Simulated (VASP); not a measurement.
# CmBi (Fm-3m) in VASP: single point with PBE+U

Aim: the single point of CmBi with PBE+U.

Everything below comes from runs of VASP 6.6.1. Logs are shortened: lines on timing, memory, paths and dates and some standing lists are left out, and cuts for length are marked.

**1. The cell of the first run**

The structure is cubic, space group Fm-3m (No. 225). The conventional cell has a = 6.328 Å, b = 6.328 Å, c = 6.328 Å, α = 90.00°, β = 90.00°, γ = 90.00°. Within 4.2 Å of Cm (site symmetry m-3m) lie 6 Bi at 3.16 Å. Within 4.2 Å of Bi (site symmetry m-3m) lie 6 Cm at 3.16 Å.

**2. Single point, PBE+U, collinear spin, antiferromagnetic start**

The input, INCAR:

```
SYSTEM = CmBi
  ALGO = Normal
  EDIFF = 1E-6
  ENCUT = 520
  GGA = PE
  ISIF = 2
  ISMEAR = -1
  ISPIN = 2
  KPAR = 4
  LASPH = .TRUE.
  LCHARG = .TRUE.
  LDAU = .TRUE.
  LDAUJ = 0 0
  LDAUL = 3 -1
  LDAUPRINT = 1
  LDAUTYPE = 2
  LDAUU = 4.08 0
  LMAXMIX = 6
  LORBIT = 11
  LREAL = .FALSE.
  LVHAR = .TRUE.
  LWAVE = .FALSE.
  MAGMOM = 7 -7 0 0
  NBANDS = 45
  NELM = 150
  PREC = Accurate
  SIGMA = 0.1
```

The input, KPOINTS:

```
k-points
0
G
  12 12 6
  0 0 0
```

The input, POSCAR:

```
CmBi
1.0
    0.0000000000      3.1640000000      3.1640000000
    3.1640000000      0.0000000000      3.1640000000
    6.3280000000      6.3280000000      0.0000000000
Cm Bi
2 2
Direct
    0.5000000000      0.5000000000      0.2500000000
    0.5000000000      0.5000000000      0.7500000000
    0.0000000000      0.0000000000      0.0000000000
    0.0000000000      0.0000000000      0.5000000000
```

Potentials or basis: VASP PAW PBE potentials, release 64 (Cm, Bi_d).

Started as:

```bash
cat potpaw_PBE.64/Cm/POTCAR potpaw_PBE.64/Bi_d/POTCAR > POTCAR
mpirun -np 4 vasp_std > vasp.out
```

OUTCAR:

```text
SYSTEM = CmBi
   EDIFF = 1E-6
   ENCUT = 520
   GGA = PE
   ISIF = 2
   ISMEAR = -1
   ISPIN = 2
   LASPH = .TRUE.
   LORBIT = 11
   LREAL = .FALSE.
   NELM = 150
   PREC = Accurate

 ion  position               nearest neighbor table
   1  0.500  0.500  0.250-   3 3.16   3 3.16   4 3.16   3 3.16   4 3.16   4 3.16
   2  0.500  0.500  0.750-   4 3.16   3 3.16   4 3.16   3 3.16   4 3.16   3 3.16
   3  0.000  0.000  0.000-   2 3.16   1 3.16   2 3.16   1 3.16   2 3.16   1 3.16
   4  0.000  0.000  0.500-   1 3.16   1 3.16   2 3.16   1 3.16   2 3.16   2 3.16

  LATTYP: Found a trigonal (rhomboedric) cell.
 ALAT       =     7.7501855462
 COS(alpha) =     0.8333333333

  Lattice vectors:

 A1 = (   6.3280000000,   3.1640000000,  -3.1640000000)
 A2 = (   3.1640000000,   3.1640000000,  -6.3280000000)
 A3 = (   3.1640000000,   6.3280000000,  -3.1640000000)

Analysis of symmetry for initial positions (statically):
=====================================================================
 Subroutine PRICEL returns following result:

  LATTYP: Found a face centered cubic cell.
 ALAT       =     6.3280000000
[... 12 lines left out ...]
 Subroutine GETGRP returns: Found 12 space group operations
 (whereof 12 operations were pure point group operations)
 out of a pool of 12 trial point group operations.

The static configuration has the point symmetry D_3d.

Analysis of symmetry for dynamics (positions and initial velocities):
=====================================================================
 Subroutine PRICEL returns following result:

  LATTYP: Found a face centered cubic cell.
 ALAT       =     6.3280000000
[... 12 lines left out ...]
 Subroutine GETGRP returns: Found 12 space group operations
 (whereof 12 operations were pure point group operations)
 out of a pool of 12 trial point group operations.

The dynamic configuration has the point symmetry D_3d.

Analysis of structural, dynamic, and magnetic symmetry:
=====================================================================
 Subroutine PRICEL returns following result:

  LATTYP: Found a face centered cubic cell.
 ALAT       =     6.3280000000
[... 12 lines left out ...]
 Subroutine GETGRP returns: Found 12 space group operations
 (whereof 12 operations were pure point group operations)
 out of a pool of 12 trial point group operations.

The overall configuration has the point symmetry D_3d.

 Subroutine INISYM returns: Found 12 space group operations
 (whereof 12 operations are pure point group operations),
 and found     2 'primitive' translations

----------------------------------------------------------------------------------------

                                     Primitive cell

  volume of cell :      63.3489

  direct lattice vectors                    reciprocal lattice vectors
     0.000000000  3.164000000  3.164000000    -0.158027813  0.158027813  0.158027813
     3.164000000  0.000000000  3.164000000     0.158027813 -0.158027813  0.158027813
     3.164000000  3.164000000  0.000000000     0.158027813  0.158027813 -0.158027813

  length of vectors
[... 189 lines left out ...]

spin component  1

  0.0103  0.0000  0.0037 -0.0001 -0.0001  0.0001 -0.0004
  0.0000  0.0009  0.0000  0.0001  0.0000  0.0000 -0.0000
  0.0037  0.0000  0.0084  0.0002 -0.0001  0.0003  0.0001
 -0.0001  0.0001  0.0002  0.0131  0.0002 -0.0000  0.0001
 -0.0001  0.0000 -0.0001  0.0002  0.0084 -0.0003 -0.0037
  0.0001  0.0000  0.0003 -0.0000 -0.0003  0.0056  0.0001
 -0.0004 -0.0000  0.0001  0.0001 -0.0037  0.0001  0.0103

spin component  2

  0.9902  0.0000  0.0000  0.0000  0.0001  0.0000  0.0000
  0.0000  0.9902  0.0000  0.0000  0.0000  0.0000 -0.0000
  0.0000  0.0000  0.9902 -0.0000 -0.0000 -0.0001 -0.0001
  0.0000  0.0000 -0.0000  0.9902 -0.0000 -0.0000 -0.0000
  0.0001  0.0000 -0.0000 -0.0000  0.9902  0.0001 -0.0000
  0.0000  0.0000 -0.0001 -0.0000  0.0001  0.9902  0.0000
  0.0000 -0.0000 -0.0001 -0.0000 -0.0000  0.0000  0.9902

 occupancies and eigenvectors

  o =  0.0009  v =  0.0039 -1.0000  0.0030  0.0049  0.0030 -0.0000 -0.0039  0.0000  0.0000  0.0000  0.0000  0.0000  0.0000  0.0000      0.0000  0.0000  0.0000  0.0000  0.0000  0.0000  0.0000  0.0000  0.0000  0.0000  0.0000  0.0000  0.0000  0.0000
  o =  0.0052  v = -0.3536  0.0000  0.4564 -0.0000 -0.4564 -0.5774 -0.3536  0.0000  0.0000  0.0000  0.0000  0.0000  0.0000  0.0000      0.0000  0.0000  0.0000  0.0000  0.0000  0.0000  0.0000  0.0000  0.0000  0.0000  0.0000  0.0000  0.0000  0.0000
  o =  0.0057  v =  0.5001  0.0000 -0.6370  0.0370 -0.2824 -0.4854 -0.1653  0.0000  0.0000  0.0000  0.0000  0.0000  0.0000  0.0000      0.0000  0.0000  0.0000  0.0000  0.0000  0.0000  0.0000  0.0000  0.0000  0.0000  0.0000  0.0000  0.0000  0.0000
  o =  0.0057  v = -0.0207 -0.0000  0.1015 -0.0274  0.5800 -0.6549  0.4725  0.0000  0.0000  0.0000  0.0000  0.0000  0.0000  0.0000      0.0000  0.0000  0.0000  0.0000  0.0000  0.0000  0.0000  0.0000  0.0000  0.0000  0.0000  0.0000  0.0000  0.0000
  o =  0.0131  v = -0.6026 -0.0000 -0.4852  0.1640  0.3975 -0.0451 -0.4632  0.0000  0.0000  0.0000  0.0000  0.0000  0.0000  0.0000      0.0000  0.0000  0.0000  0.0000  0.0000  0.0000  0.0000  0.0000  0.0000  0.0000  0.0000  0.0000  0.0000  0.0000
  o =  0.0131  v =  0.2302  0.0000  0.1230 -0.7985  0.3042 -0.0093 -0.4490  0.0000  0.0000  0.0000  0.0000  0.0000  0.0000  0.0000      0.0000  0.0000  0.0000  0.0000  0.0000  0.0000  0.0000  0.0000  0.0000  0.0000  0.0000  0.0000  0.0000  0.0000
  o =  0.0133  v =  0.4564  0.0084  0.3535  0.5773  0.3535 -0.0000 -0.4564  0.0000  0.0000  0.0000  0.0000  0.0000  0.0000  0.0000      0.0000  0.0000  0.0000  0.0000  0.0000  0.0000  0.0000  0.0000  0.0000  0.0000  0.0000  0.0000  0.0000  0.0000
  o =  0.9901  v =  0.0000  0.0000  0.0000  0.0000  0.0000  0.0000  0.0000  0.0000 -0.0000  0.4472 -0.0113 -0.4781  0.7549 -0.0382      0.0000  0.0000  0.0000  0.0000  0.0000  0.0000  0.0000  0.0000  0.0000  0.0000  0.0000  0.0000  0.0000  0.0000
  o =  0.9901  v =  0.0000  0.0000  0.0000  0.0000  0.0000  0.0000  0.0000  0.5235 -0.0000 -0.4389 -0.3097 -0.4051 -0.0276 -0.5221      0.0000  0.0000  0.0000  0.0000  0.0000  0.0000  0.0000  0.0000  0.0000  0.0000  0.0000  0.0000  0.0000  0.0000
  o =  0.9902  v =  0.0000  0.0000  0.0000  0.0000  0.0000  0.0000  0.0000 -0.2078  0.8904 -0.1610 -0.2628 -0.1610  0.0000  0.2078      0.0000  0.0000  0.0000  0.0000  0.0000  0.0000  0.0000  0.0000  0.0000  0.0000  0.0000  0.0000  0.0000  0.0000
  o =  0.9902  v =  0.0000  0.0000  0.0000  0.0000  0.0000  0.0000  0.0000 -0.0934  0.0000 -0.4241  0.7537 -0.4609 -0.0205  0.1745      0.0000  0.0000  0.0000  0.0000  0.0000  0.0000  0.0000  0.0000  0.0000  0.0000  0.0000  0.0000  0.0000  0.0000
  o =  0.9902  v =  0.0000  0.0000  0.0000  0.0000  0.0000  0.0000  0.0000  0.6196  0.0000  0.3068 -0.0500 -0.2481 -0.3093  0.6018      0.0000  0.0000  0.0000  0.0000  0.0000  0.0000  0.0000  0.0000  0.0000  0.0000  0.0000  0.0000  0.0000  0.0000
  o =  0.9903  v =  0.0000  0.0000  0.0000  0.0000  0.0000  0.0000  0.0000  0.3536  0.0000 -0.4564  0.0000  0.4564  0.5774  0.3536      0.0000  0.0000  0.0000  0.0000  0.0000  0.0000  0.0000  0.0000  0.0000  0.0000  0.0000  0.0000  0.0000  0.0000
  o =  0.9903  v =  0.0000  0.0000  0.0000  0.0000  0.0000  0.0000  0.0000  0.4064  0.4552  0.3148  0.5141  0.3148 -0.0000 -0.4064      0.0000  0.0000  0.0000  0.0000  0.0000  0.0000  0.0000  0.0000  0.0000  0.0000  0.0000  0.0000  0.0000  0.0000

 number of electron      66.0000004 magnetization      -0.0000000

 Free energy of the ion-electron system (eV)
  ---------------------------------------------------
  ext. energy  EPLUGINS =         0.00000000
  ---------------------------------------------------
  free energy    TOTEN  =       -45.18948385 eV

  energy without entropy =      -45.16637478  energy(sigma->0) =      -45.17792932

 E-fermi :   8.2490     XC(G=0): -10.3531

 val. band max:        8.2452492828   @ k =   0.5000   0.0833   0.0000
 cond. band min:       8.3155783063   @ k =   0.4167   0.4167   0.1667
 fundamental gap:      0.0703290235
 Fermi energy:         8.2490193100

 spin component 1

 k-point     1 :       0.0000    0.0000    0.0000
  band No.  band energies     occupation
      1     -44.3090      1.00000
      2     -40.4858      1.00000
      3     -14.2645      1.00000
      4     -14.2645      1.00000
      5     -14.1581      1.00000
      6     -13.7750      1.00000
[... 2297 lines left out ...]
     44      11.3514      0.00000
     45      11.5154      0.00000

 [... further k-points ...]

------------------------ aborting loop because EDIFF is reached ----------------------------------------

  FORCE on cell =-STRESS in cart. coord.  units (eV):
  Direction    XX          YY          ZZ          XY          YZ          ZX
  --------------------------------------------------------------------------------------
  -------------------------------------------------------------------------------------
  Total        3.2653305      3.2653305      3.2653305      0.0555090     -0.0555090     -0.0555090
  in kB       41.2922274     41.2922274     41.2922274      0.7019468     -0.7019468     -0.7019468
  external PRESSURE =      41.2922274 kB  Pullay stress =       0.0000000 kB

 VOLUME and BASIS-vectors are now :
 -----------------------------------------------------------------------------
  energy-cutoff  :      520.00
  volume of cell :      126.70
      direct lattice vectors                 reciprocal lattice vectors
     0.000000000  3.164000000  3.164000000    -0.158027813  0.158027813  0.158027813
     3.164000000  0.000000000  3.164000000     0.158027813 -0.158027813  0.158027813
     6.328000000  6.328000000  0.000000000     0.079013906  0.079013906 -0.079013906

 POSITION                                       TOTAL-FORCE (eV/Angst)
 -----------------------------------------------------------------------------------
      3.16400      3.16400      3.16400         0.000000      0.000000     -0.000000
      6.32800      6.32800      3.16400         0.000000      0.000000      0.000000
      0.00000      0.00000      0.00000        -0.000000     -0.000000     -0.000000
      3.16400      3.16400      0.00000        -0.000000     -0.000000     -0.000000
 -----------------------------------------------------------------------------------
    total drift:                                0.000000      0.000000      0.000000

  FREE ENERGIE OF THE ION-ELECTRON SYSTEM (eV)
  ---------------------------------------------------
  free  energy   TOTEN  =       -45.1894838548 eV

  energy  without entropy=      -45.1663747821  energy(sigma->0) =      -45.17792932

 total charge

# of ion       s       p       d       f       tot
--------------------------------------------------
    1        2.163   6.240   0.743   6.972  16.119
    2        2.163   6.240   0.743   6.972  16.119
    3        1.435   1.769   9.888   0.000  13.091
    4        1.435   1.769   9.888   0.000  13.091
--------------------------------------------------
tot          7.196  16.016  21.262  13.945  58.419

 magnetization (x)

# of ion       s       p       d       f       tot
--------------------------------------------------
    1        0.033  -0.096   0.175   6.861   6.972
    2       -0.033   0.096  -0.175  -6.861  -6.972
    3        0.000   0.000   0.000   0.000   0.000
    4        0.000   0.000   0.000   0.000   0.000
--------------------------------------------------
tot          0.000   0.000   0.000   0.000   0.000
```

It took 18 min on 4 MPI ranks of Intel Xeon Platinum 8259CL at 2.50GHz (Skylake/Cascade Lake), shared host; peak memory 0.98 GiB.

Results:

- Free energy: -45.1895 eV
- Pressure: 4.1 GPa
- Band gap on the k mesh: zero (filled and empty bands overlap)
- Net moment: 0.00 μB per cell
- Site moments: Cm +6.97, -6.97; Bi +0.00 μB
- Valence electrons inside the program's atomic spheres: Cm 16.12; Bi 13.09

Stress tensor (GPa, compression positive):
```
 4.13  0.07 -0.07
 0.07  4.13 -0.07
-0.07 -0.07  4.13
```

Eigenvalues of the final occupation matrices:
| site | spin | trace | eigenvalues |
| --- | --- | --- | --- |
| site 1 f | 1 | 6.93 | 0.99 0.99 0.99 0.99 0.99 0.99 0.99 |
| site 1 f | 2 | 0.06 | 0.00 0.01 0.01 0.01 0.01 0.01 0.01 |
| site 2 f | 1 | 0.06 | 0.00 0.01 0.01 0.01 0.01 0.01 0.01 |
| site 2 f | 2 | 6.93 | 0.99 0.99 0.99 0.99 0.99 0.99 0.99 |

Caveat: the magnetic or orbital state may not be the lowest; spin-orbit coupling is left out, which moves the levels of the heavy elements; the U is typed as a test and isn't derived for this compound. The state reached can hang on the start; a lower one may exist.
